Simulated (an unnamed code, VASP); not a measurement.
# Cross-check of NiHO2 (NiHO2 monolayer) between VASP and the unnamed code

One calculation is typed for both programs; each brings its own data sets. How far apart do they land? The cell is taken from a series of runs on this material, whose earlier steps may have relaxed, scaled, displaced or heated it; both programs get it as it stands.

Method: plane waves, with VASP 6.6.1 beside it; PBE, DFT+U, in the unnamed code.

**1. The starting structure**

The cell holds 16 atoms: 4 Ni, 8 O and 4 H. Cell: a = 2.979 Å, b = 11.914 Å, c = 17.990 Å, α = 90.0°, β = 90.0°, γ = 120.0°. It derives from NiHO2. One layer cut from the bulk crystal, unrelaxed. Vacuum lies along c.

Coordinates:

```cif
data_structure
_symmetry_space_group_name_H-M 'P 1'
_symmetry_Int_Tables_number 1
_cell_length_a 2.9786
_cell_length_b 11.9142
_cell_length_c 17.9904
_cell_angle_alpha 90.000
_cell_angle_beta 90.000
_cell_angle_gamma 120.000
_cell_volume 552.90
loop_
_atom_site_label
_atom_site_type_symbol
_atom_site_fract_x
_atom_site_fract_y
_atom_site_fract_z
_atom_site_occupancy
Ni1 Ni 0.66667 0.08333 0.47201 1
Ni2 Ni 0.66667 0.33333 0.47201 1
Ni3 Ni 0.66667 0.58333 0.47201 1
Ni4 Ni 0.66667 0.83333 0.47201 1
O5 O 0.00000 0.25000 0.41689 1
O6 O 0.00000 0.50000 0.41689 1
O7 O 0.00000 0.75000 0.41689 1
O8 O 0.00000 0.00000 0.41689 1
O9 O 0.33333 0.16667 0.52845 1
O10 O 0.33333 0.41667 0.52845 1
O11 O 0.33333 0.66667 0.52845 1
O12 O 0.33333 0.91667 0.52845 1
H13 H 0.33333 0.16667 0.58311 1
H14 H 0.33333 0.41667 0.58311 1
H15 H 0.33333 0.66667 0.58311 1
H16 H 0.33333 0.91667 0.58311 1
```

**2. The unnamed code: single point, PBE, DFT+U**

The unnamed code runs on its default PAW (the set named soft_2) files.

A single point takes one fixed geometry, so differences don't come from the geometry; what else differs is listed under the comparison.

input.yaml reads:

```yaml
crystal:
  lattice:
    - [2.978559138, 2.89e-07, 0.0]
    - [-5.957119276, 10.318030944, 0.0]
    - [0.0, 0.0, 17.990392]
  atoms:
    - { symbol: Ni, position: [0.666667, 0.08333325, 0.472014], spin: 2.0 }
    - { symbol: Ni, position: [0.666667, 0.33333325, 0.472014], spin: 2.0 }
    - { symbol: Ni, position: [0.666667, 0.58333325, 0.472014], spin: 2.0 }
    - { symbol: Ni, position: [0.666667, 0.83333325, 0.472014], spin: 2.0 }
    - { symbol: O, position: [3.33e-07, 0.249999917, 0.416889] }
    - { symbol: O, position: [3.33e-07, 0.499999917, 0.416889] }
    - { symbol: O, position: [3.33e-07, 0.749999917, 0.416889] }
    - { symbol: O, position: [3.33e-07, 0.999999917, 0.416889] }
    - { symbol: O, position: [0.333333667, 0.166666583, 0.528454] }
    - { symbol: O, position: [0.333333667, 0.416666583, 0.528454] }
    - { symbol: O, position: [0.333333667, 0.666666583, 0.528454] }
    - { symbol: O, position: [0.333333667, 0.916666583, 0.528454] }
    - { symbol: H, position: [0.333333667, 0.166666583, 0.583111] }
    - { symbol: H, position: [0.333333667, 0.416666583, 0.583111] }
    - { symbol: H, position: [0.333333667, 0.666666583, 0.583111] }
    - { symbol: H, position: [0.333333667, 0.916666583, 0.583111] }
magnetization:
  spin_polarized: true
kpoints:
  mp_grid: { grid: [16, 4, 1] }
hamiltonian:
  xc: pbe
  hubbard:
    sites:
      - { species: Ni, l: d, u_eff: 6.0 }
      - { site: 0, l: d, u_eff: 6.0, starting_ns: [{ spin: up, occupation_matrix: ni1_major }, { spin: down, occupation_matrix: ni1_minor }] }
      - { site: 1, l: d, u_eff: 6.0, starting_ns: [{ spin: up, occupation_matrix: ni1_major }, { spin: down, occupation_matrix: ni1_minor }] }
      - { site: 2, l: d, u_eff: 6.0, starting_ns: [{ spin: up, occupation_matrix: ni1_major }, { spin: down, occupation_matrix: ni1_minor }] }
      - { site: 3, l: d, u_eff: 6.0, starting_ns: [{ spin: up, occupation_matrix: ni1_major }, { spin: down, occupation_matrix: ni1_minor }] }
    projectors: ortho-atomic
    occupation_matrices:
      ni1_major:
        matrix:
          - [0.996, 0.0, 0.0, 0.0, 0.0]
          - [0.0, 0.955, 0.0, 0.0, 0.03]
          - [0.0, 0.0, 0.955, 0.03, 0.0]
          - [0.0, 0.0, 0.03, 0.968, 0.0]
          - [0.0, 0.03, 0.0, 0.0, 0.968]
      ni1_minor:
        matrix:
          - [0.997, 0.0, 0.0, 0.0, 0.0]
          - [0.0, 0.5, 0.0, 0.0, 0.376]
          - [0.0, 0.0, 0.5, 0.376, 0.0]
          - [0.0, 0.0, 0.376, 0.713, 0.0]
          - [0.0, 0.376, 0.0, 0.0, 0.713]
scf:
  occupations: { method: fermi_dirac, width: 0.05 }
output:
  eigenvalues: true
```

Command:

```
> dft run input.yaml --threads 4 --pin off --max-ram 8192MiB --backend cpu --events-out ev --progress --plain --runs-dir out
```

Numbers of over 12 decimals in the logs are rounded to 6 here.

What it wrote:

```text
Engine: dft, aarch64-unknown-linux-gnu
Pseudopotentials: kind: paw
Pseudopotential: Ni, paw, valence charge 18, recommended cutoff 420 eV (normal), Ni.paw
Pseudopotential: O, paw, valence charge 6, recommended cutoff 420 eV (normal), O.paw
Pseudopotential: H, paw, valence charge 1, recommended cutoff 420 eV (normal), H.paw
Functional definition: PBE
  parameter kappa = 0.804
  parameter beta = 0.066725
  exchange = pbe_x(kappa = kappa, mu = beta*pi^2/3)
  correlation = pbe_c(beta = beta)
Crystal: 16 atoms, lattice volume = 552.896 Å³
Basis set: ecut = 420 eV, 10683 PW (Γ)
Bands: 82, of which v1, the nominal top of the filled ones, is band 62 counted from 1 (61 counted from 0)
Symmetry: 8 space group operations
Space group: P3m1 (ITA 156), of the structure as read, at distance tolerance 8.2e-5 Å
Magnetic group: BNS 156.49 (UNI 1279), of the structure as read, at distance tolerance 8.2e-5 Å
k-points: 23 of 64 (time reversal used)
Non-local potential: Ni, projectors of the file, l = 0: 3, l = 1: 2, l = 2: 3, l = 3: 1
Non-local potential: O, projectors of the file, l = 0: 2, l = 1: 2, l = 2: 1
Non-local potential: H, projectors of the file, l = 0: 2, l = 1: 1
PAW form: soft (Blöchl's): semilocal exchange-correlation on the pseudo side does not see the compensation charge
PAW one-centre angular grid: Ni, 590 points (default); XC on 64 Gauss nodes
PAW one-centre angular grid: O, 110 points (default); XC on 64 Gauss nodes
PAW one-centre angular grid: H, 110 points (default); XC on 64 Gauss nodes
Initial density: superposition of atomic densities (neutral atoms: chi_scale 0, normalization atom)
Starting moments: Σ|m| = 8 μB on 4 of 16 sites
Initial wavefunctions: pseudopotential atomic-orbital guess
Functional: x = pbe(κ = 0.804, μ = 0.219515), c = pbe(β = 0.066725)
SCF iter   1: F=—  HF=-27949.574388 eV  |F-HF|=—  |Δ(HF+E_count)|=         —  Δρ=5.35e-2 (↑3.85e-2 ↓5.35e-2)  dr2=3.34e1  dr2_m=2.97e0  M=4.000 μB ∫|m|=6.966 μB  β_m=0.30  ethr=3.10e-3  ⟨swp⟩=6.9  Hψ=15923  notcnv=0  defer=123
preconditioner: auto → none  [metal: Δε(μ)=0.058 eV  Ē_g=14.097 eV  σ=0.050 eV  W_gap=0.28  n_scr=68 (ndim 8)  ℏωp=15.1 eV  f_vac=0.697  D(μ)=6.27/eV (n_scr^D=32)  sad-step TF]
SCF iter   2: F=—  HF=-27945.748499 eV  |F-HF|=—  |Δ(HF+E_count)|=    3.83e0  Δρ=3.43e-2 (↑1.60e-2 ↓3.43e-2)  dr2=9.94e0  dr2_m=1.40e0  M=4.000 μB ∫|m|=7.079 μB  β_m=0.30  ethr=3.10e-3  ⟨swp⟩=2.9  Hψ=7071  notcnv=0  defer=528
SCF iter   3: F=—  HF=-27943.709669 eV  |F-HF|=—  |Δ(HF+E_count)|=    2.04e0  Δρ=2.03e-2 (↑1.68e-2 ↓2.03e-2)  dr2=2.44e0  dr2_m=8.13e-1  M=4.000 μB ∫|m|=7.403 μB  β_m=0.30  ethr=3.10e-3  ⟨swp⟩=3.8  Hψ=7357  notcnv=0  defer=495
SCF iter   4: F=—  HF=-27943.580378 eV  |F-HF|=—  |Δ(HF+E_count)|=   1.29e-1  Δρ=1.30e-2 (↑9.94e-3 ↓1.30e-2)  dr2=4.22e-1  dr2_m=4.14e-1  M=4.000 μB ∫|m|=7.493 μB  β_m=1.00  ethr=1.96e-3  ⟨swp⟩=3.8  Hψ=6653  notcnv=0  defer=482
SCF iter   5: F=—  HF=-27943.645224 eV  |F-HF|=—  |Δ(HF+E_count)|=   6.48e-2  Δρ=3.75e-3 (↑3.75e-3 ↓2.17e-3)  dr2=7.77e-2  dr2_m=2.33e-2  M=4.000 μB ∫|m|=7.805 μB  β_m=1.00  ethr=3.40e-4  ⟨swp⟩=3.0  Hψ=5978  notcnv=0  defer=482
SCF iter   6: F=—  HF=-27943.730367 eV  |F-HF|=—  |Δ(HF+E_count)|=   8.51e-2  Δρ=1.55e-3 (↑1.04e-3 ↓1.55e-3)  dr2=2.97e-2  dr2_m=1.18e-3  M=4.000 μB ∫|m|=7.849 μB  β_m=1.00  ethr=6.27e-5  ⟨swp⟩=2.4  Hψ=5379  notcnv=0  defer=482
SCF iter   7: F=—  HF=-27943.785603 eV  |F-HF|=—  |Δ(HF+E_count)|=   5.52e-2  Δρ=6.71e-4 (↑5.45e-4 ↓6.71e-4)  dr2=1.44e-3  dr2_m=1.29e-3  M=4.000 μB ∫|m|=7.925 μB  β_m=0.30  ethr=2.40e-5  ⟨swp⟩=2.2  Hψ=4885  notcnv=0  defer=476
Mixer restart at iter 7: flushing history
spin-set hold released at iteration 7 (site moments contracting): the magnetisation degrees of freedom join the quasi-Newton model from the next iteration; the mixer history was flushed
SCF iter   8: F=—  HF=-27943.818521 eV  |F-HF|=—  |Δ(HF+E_count)|=   3.29e-2  Δρ=7.00e-4 (↑7.00e-4 ↓5.58e-4)  dr2=7.78e-4  dr2_m=1.67e-3  M=4.000 μB ∫|m|=7.960 μB  β_m=0.65  ethr=1.16e-6  ⟨swp⟩=2.1  Hψ=6194  notcnv=0  defer=476
SCF iter   9: F=—  HF=-27943.866125 eV  |F-HF|=—  |Δ(HF+E_count)|=   4.76e-2  Δρ=2.05e-3 (↑1.41e-3 ↓2.05e-3)  dr2=6.75e-2  dr2_m=9.70e-4  M=4.000 μB ∫|m|=8.052 μB  β_m=0.45  ethr=6.28e-7  ⟨swp⟩=3.1  Hψ=8078  notcnv=0  defer=476  recentre
[...]
SCF iter  11: F=—  HF=-27943.858834 eV  |F-HF|=—  |Δ(HF+E_count)|=   1.63e-3  Δρ=4.75e-4 (↑4.75e-4 ↓3.64e-4)  dr2=5.48e-3  dr2_m=2.09e-4  M=4.000 μB ∫|m|=8.098 μB  β_m=0.51  ethr=6.28e-7  ⟨swp⟩=3.6  Hψ=9178  notcnv=0  defer=477
SCF iter  12: F=—  HF=-27943.858127 eV  |F-HF|=—  |Δ(HF+E_count)|=   7.07e-4  Δρ=1.91e-4 (↑1.54e-4 ↓1.91e-4)  dr2=3.86e-4  dr2_m=5.72e-5  M=4.000 μB ∫|m|=8.138 μB  β_m=0.45  ethr=6.28e-7  ⟨swp⟩=2.5  Hψ=6775  notcnv=0  defer=477
SCF iter  13: F=—  HF=-27943.858071 eV  |F-HF|=—  |Δ(HF+E_count)|=   5.62e-5  Δρ=4.22e-5 (↑4.22e-5 ↓3.51e-5)  dr2=1.07e-5  dr2_m=4.52e-6  M=4.000 μB ∫|m|=8.142 μB  β_m=0.51  ethr=3.11e-7  ⟨swp⟩=2.0  Hψ=5389  notcnv=0  defer=477
SCF iter  14: F=—  HF=-27943.857900 eV  |F-HF|=—  |Δ(HF+E_count)|=   1.71e-4  Δρ=2.45e-5 (↑1.60e-5 ↓2.45e-5)  dr2=8.76e-7  dr2_m=1.59e-6  M=4.000 μB ∫|m|=8.142 μB  β_m=0.76  ethr=8.61e-9  ⟨swp⟩=2.2  Hψ=5477  notcnv=0  defer=477
SCF iter  15: F=—  HF=-27943.857903 eV  |F-HF|=—  |Δ(HF+E_count)|=   2.55e-6  Δρ=1.21e-5 (↑8.69e-6 ↓1.21e-5)  dr2=5.35e-7  dr2_m=3.21e-7  M=4.000 μB ∫|m|=8.142 μB  β_m=0.88  ethr=7.07e-10  ⟨swp⟩=2.5  Hψ=6597  notcnv=0  defer=477
SCF iter  16: F=—  HF=-27943.857904 eV  |F-HF|=—  |Δ(HF+E_count)|=   8.57e-7  Δρ=7.22e-6 (↑4.92e-6 ↓7.22e-6)  dr2=2.74e-7  dr2_m=6.90e-8  M=4.000 μB ∫|m|=8.142 μB  β_m=0.88  ethr=4.31e-10  ⟨swp⟩=2.6  Hψ=6734  notcnv=0  defer=477
SCF iter  17: F=—  HF=-27943.857904 eV  |F-HF|=—  |Δ(HF+E_count)|=   3.11e-7  Δρ=6.54e-6 (↑6.54e-6 ↓4.88e-6)  dr2=5.71e-7  dr2_m=1.31e-8  M=4.000 μB ∫|m|=8.142 μB  β_m=0.74  ethr=2.21e-10  ⟨swp⟩=2.4  Hψ=6337  notcnv=0  defer=477
SCF iter  18: F=—  HF=-27943.857904 eV  |F-HF|=—  |Δ(HF+E_count)|=   3.26e-8  Δρ=6.53e-6 (↑6.53e-6 ↓5.02e-6)  dr2=7.72e-7  dr2_m=1.03e-8  M=4.000 μB ∫|m|=8.142 μB  β_m=0.52  ethr=2.21e-10  ⟨swp⟩=2.4  Hψ=6329  notcnv=0  defer=477
SCF iter  19: F=—  HF=-27943.857904 eV  |F-HF|=—  |Δ(HF+E_count)|=   8.97e-8  Δρ=2.50e-6 (↑2.50e-6 ↓1.68e-6)  dr2=1.08e-7  dr2_m=2.56e-9  M=4.000 μB ∫|m|=8.142 μB  β_m=0.59  ethr=2.21e-10  ⟨swp⟩=2.1  Hψ=4034  notcnv=0  defer=477
SCF iter  20: F=-27943.857904 eV  HF=-27943.857904 eV  |F-HF|=8.78e-9  |Δ(HF+E_count)|=   1.36e-8  Δρ=7.82e-7 (↑7.82e-7 ↓5.11e-7)  dr2=8.96e-9  dr2_m=2.43e-10  M=4.000 μB ∫|m|=8.142 μB  ethr=8.06e-11  ⟨swp⟩=17.0  Hψ=16081  notcnv=0
SCF 1 converged in 20 iterations: F = -27943.857904 eV  dr2 = 8.96e-9
  greatest PAW one-centre occupation: 1.001 electrons in one spin orbital (limit 2), on the Ni atom at site 3 (counted from 0), in its partial waves of l = 1
SCF converged after 20 iterations
Magnetization: 4.0000 μB (64.0000 up, 60.0000 down)
Absolute magnetization: 8.1350 μB (∫|ρ↑−ρ↓|, with the PAW one-centre terms)
Spin contamination: 1.7942 ħ² per cell (⟨S²⟩ above its minimum at these occupations)
Per-site moments (μB) at R_I (Å): [(1.405743, 0.818870), (1.405743, 0.818870), (1.405743, 0.818870), (1.405743, 0.818870), (-0.451533, 0.818870), (-0.451533, 0.818870), (-0.451533, 0.818870), (-0.451533, 0.818870), (0.013882, 0.405612), (0.013882, 0.405612), (0.013882, 0.405612), (0.013882, 0.405612), (0.00333968, 0.405612), (0.00333968, 0.405612), (0.00333968, 0.405612), (0.00333968, 0.405612)]
Free energy (F): -27943.857904 eV
Harris-Foulkes:  -27943.857904 eV  (|F-HF|=8.78e-9)
Internal energy: -27943.802121 eV  (E = F + TS)
E sigma→0 (E₀):  -27943.830013 eV
Entropy (-TS):   -0.055783 eV (-3.486 meV/atom)
Fermi energy:    -2.081486 eV
--- Per-component energies (eV) ---
  E_band       = -3231.456507
  E_kinetic    = 2543.491407
  E_local      = -115704.577664  (includes V_loc(G=0)·N_el)
  E_nonlocal   = 2939.593585
  E_hartree    = 55327.892310
  E_xc         = -950.937133
  E_vxc        = -1217.444889  (∫ρ·V_xc dr)
  E_hubbard    = 5.942334  (on-site DFT+U / exact-exchange correction)
  E_vhub       = -87.307682  (the Hubbard potential's part of the band-sum identity)
  E_paw        = -7773.030686  (= ΣΔE_a)
  E_vpaw       = -2360.996483  (= ΣTr[D̂ρ^β])
  E_aug_tail   = 0.016982  (compensation charges beyond the density's cutoff)
  E_ewald      = 35667.806744
  E_smearing   = -0.055783  (= −TS)
  E_closure    = -0.000000  (closes the sum)
  Σ components = -27943.857904   (vs F -27943.857904, Δ=0.00e0)
--- Specified on-site occupations, and those of the state reported ---
  electrons in the specified blocks: 33.0600 specified, 33.0641 found
  site 2 (l=d) ↑: largest change of an orbital's occupation 0.0006; electrons 4.8420 specified, 4.8430 found; spectral distance 0.0010
  site 1 (l=d) ↑: largest change of an orbital's occupation 0.0006; electrons 4.8420 specified, 4.8430 found; spectral distance 0.0010
  site 0 (l=d) ↑: largest change of an orbital's occupation 0.0006; electrons 4.8420 specified, 4.8430 found; spectral distance 0.0010
  site 3 (l=d) ↑: largest change of an orbital's occupation 0.0006; electrons 4.8420 specified, 4.8430 found; spectral distance 0.0010
  site 0 (l=d) ↓: largest change of an orbital's occupation 0.0005; electrons 3.4230 specified, 3.4230 found; spectral distance 0.0007
  site 2 (l=d) ↓: largest change of an orbital's occupation 0.0005; electrons 3.4230 specified, 3.4230 found; spectral distance 0.0007
  site 1 (l=d) ↓: largest change of an orbital's occupation 0.0005; electrons 3.4230 specified, 3.4230 found; spectral distance 0.0007
  site 3 (l=d) ↓: largest change of an orbital's occupation 0.0005; electrons 3.4230 specified, 3.4230 found; spectral distance 0.0007
--- Band table (eV; the first three rows and the last of 46) ---
  k-point 0 ↑: bands = [... 58 lower, -3.3025, -3.1679, -2.4340, -2.4340, -2.2375, -1.6167, -1.5566, -1.5566, ... 16 higher]
  k-point 1 ↑: bands = [... 58 lower, -3.0984, -2.9896, -2.3910, -2.2628, -2.2584, -1.6165, -1.5968, -1.4896, ... 16 higher]
  k-point 2 ↑: bands = [... 58 lower, -2.9948, -2.9948, -2.3156, -2.3156, -1.8320, -1.8320, -1.6131, -1.6131, ... 16 higher]
  k-point 22 ↓: bands = [... 58 lower, -3.3939, -3.3939, 0.9959, 0.9959, 0.9959, 0.9959, 1.2367, 1.2367, ... 16 higher]
Occupation matrices written to <dir>
```

Run time: 78 s. Hardware: 4 threads of Arm Neoverse V2, shared host; peak memory 2.2 GiB.

Reading the cycles: dr2 is the Hartree energy of the density residual (eV), the measure of convergence; HF is the Harris–Foulkes estimate of the energy, which meets the free energy F at convergence.

(Part 1 of 2 ends here.)

[Lines on the potential files, build, host, timing and source positions are cut from VASP's logs without a mark.]

[Logs are printed without paths, hosts, clocks, repeated set-up lines and the standing remarks that a program may print on its own settings, such as how far it seeks lower states.]

[Hosts, paths, dates, database ids (printed as entryN), source tags and the programs' standing remarks are cut or masked in the printed files.]

[VASP runs that did not converge can be left out without a line of their own.]
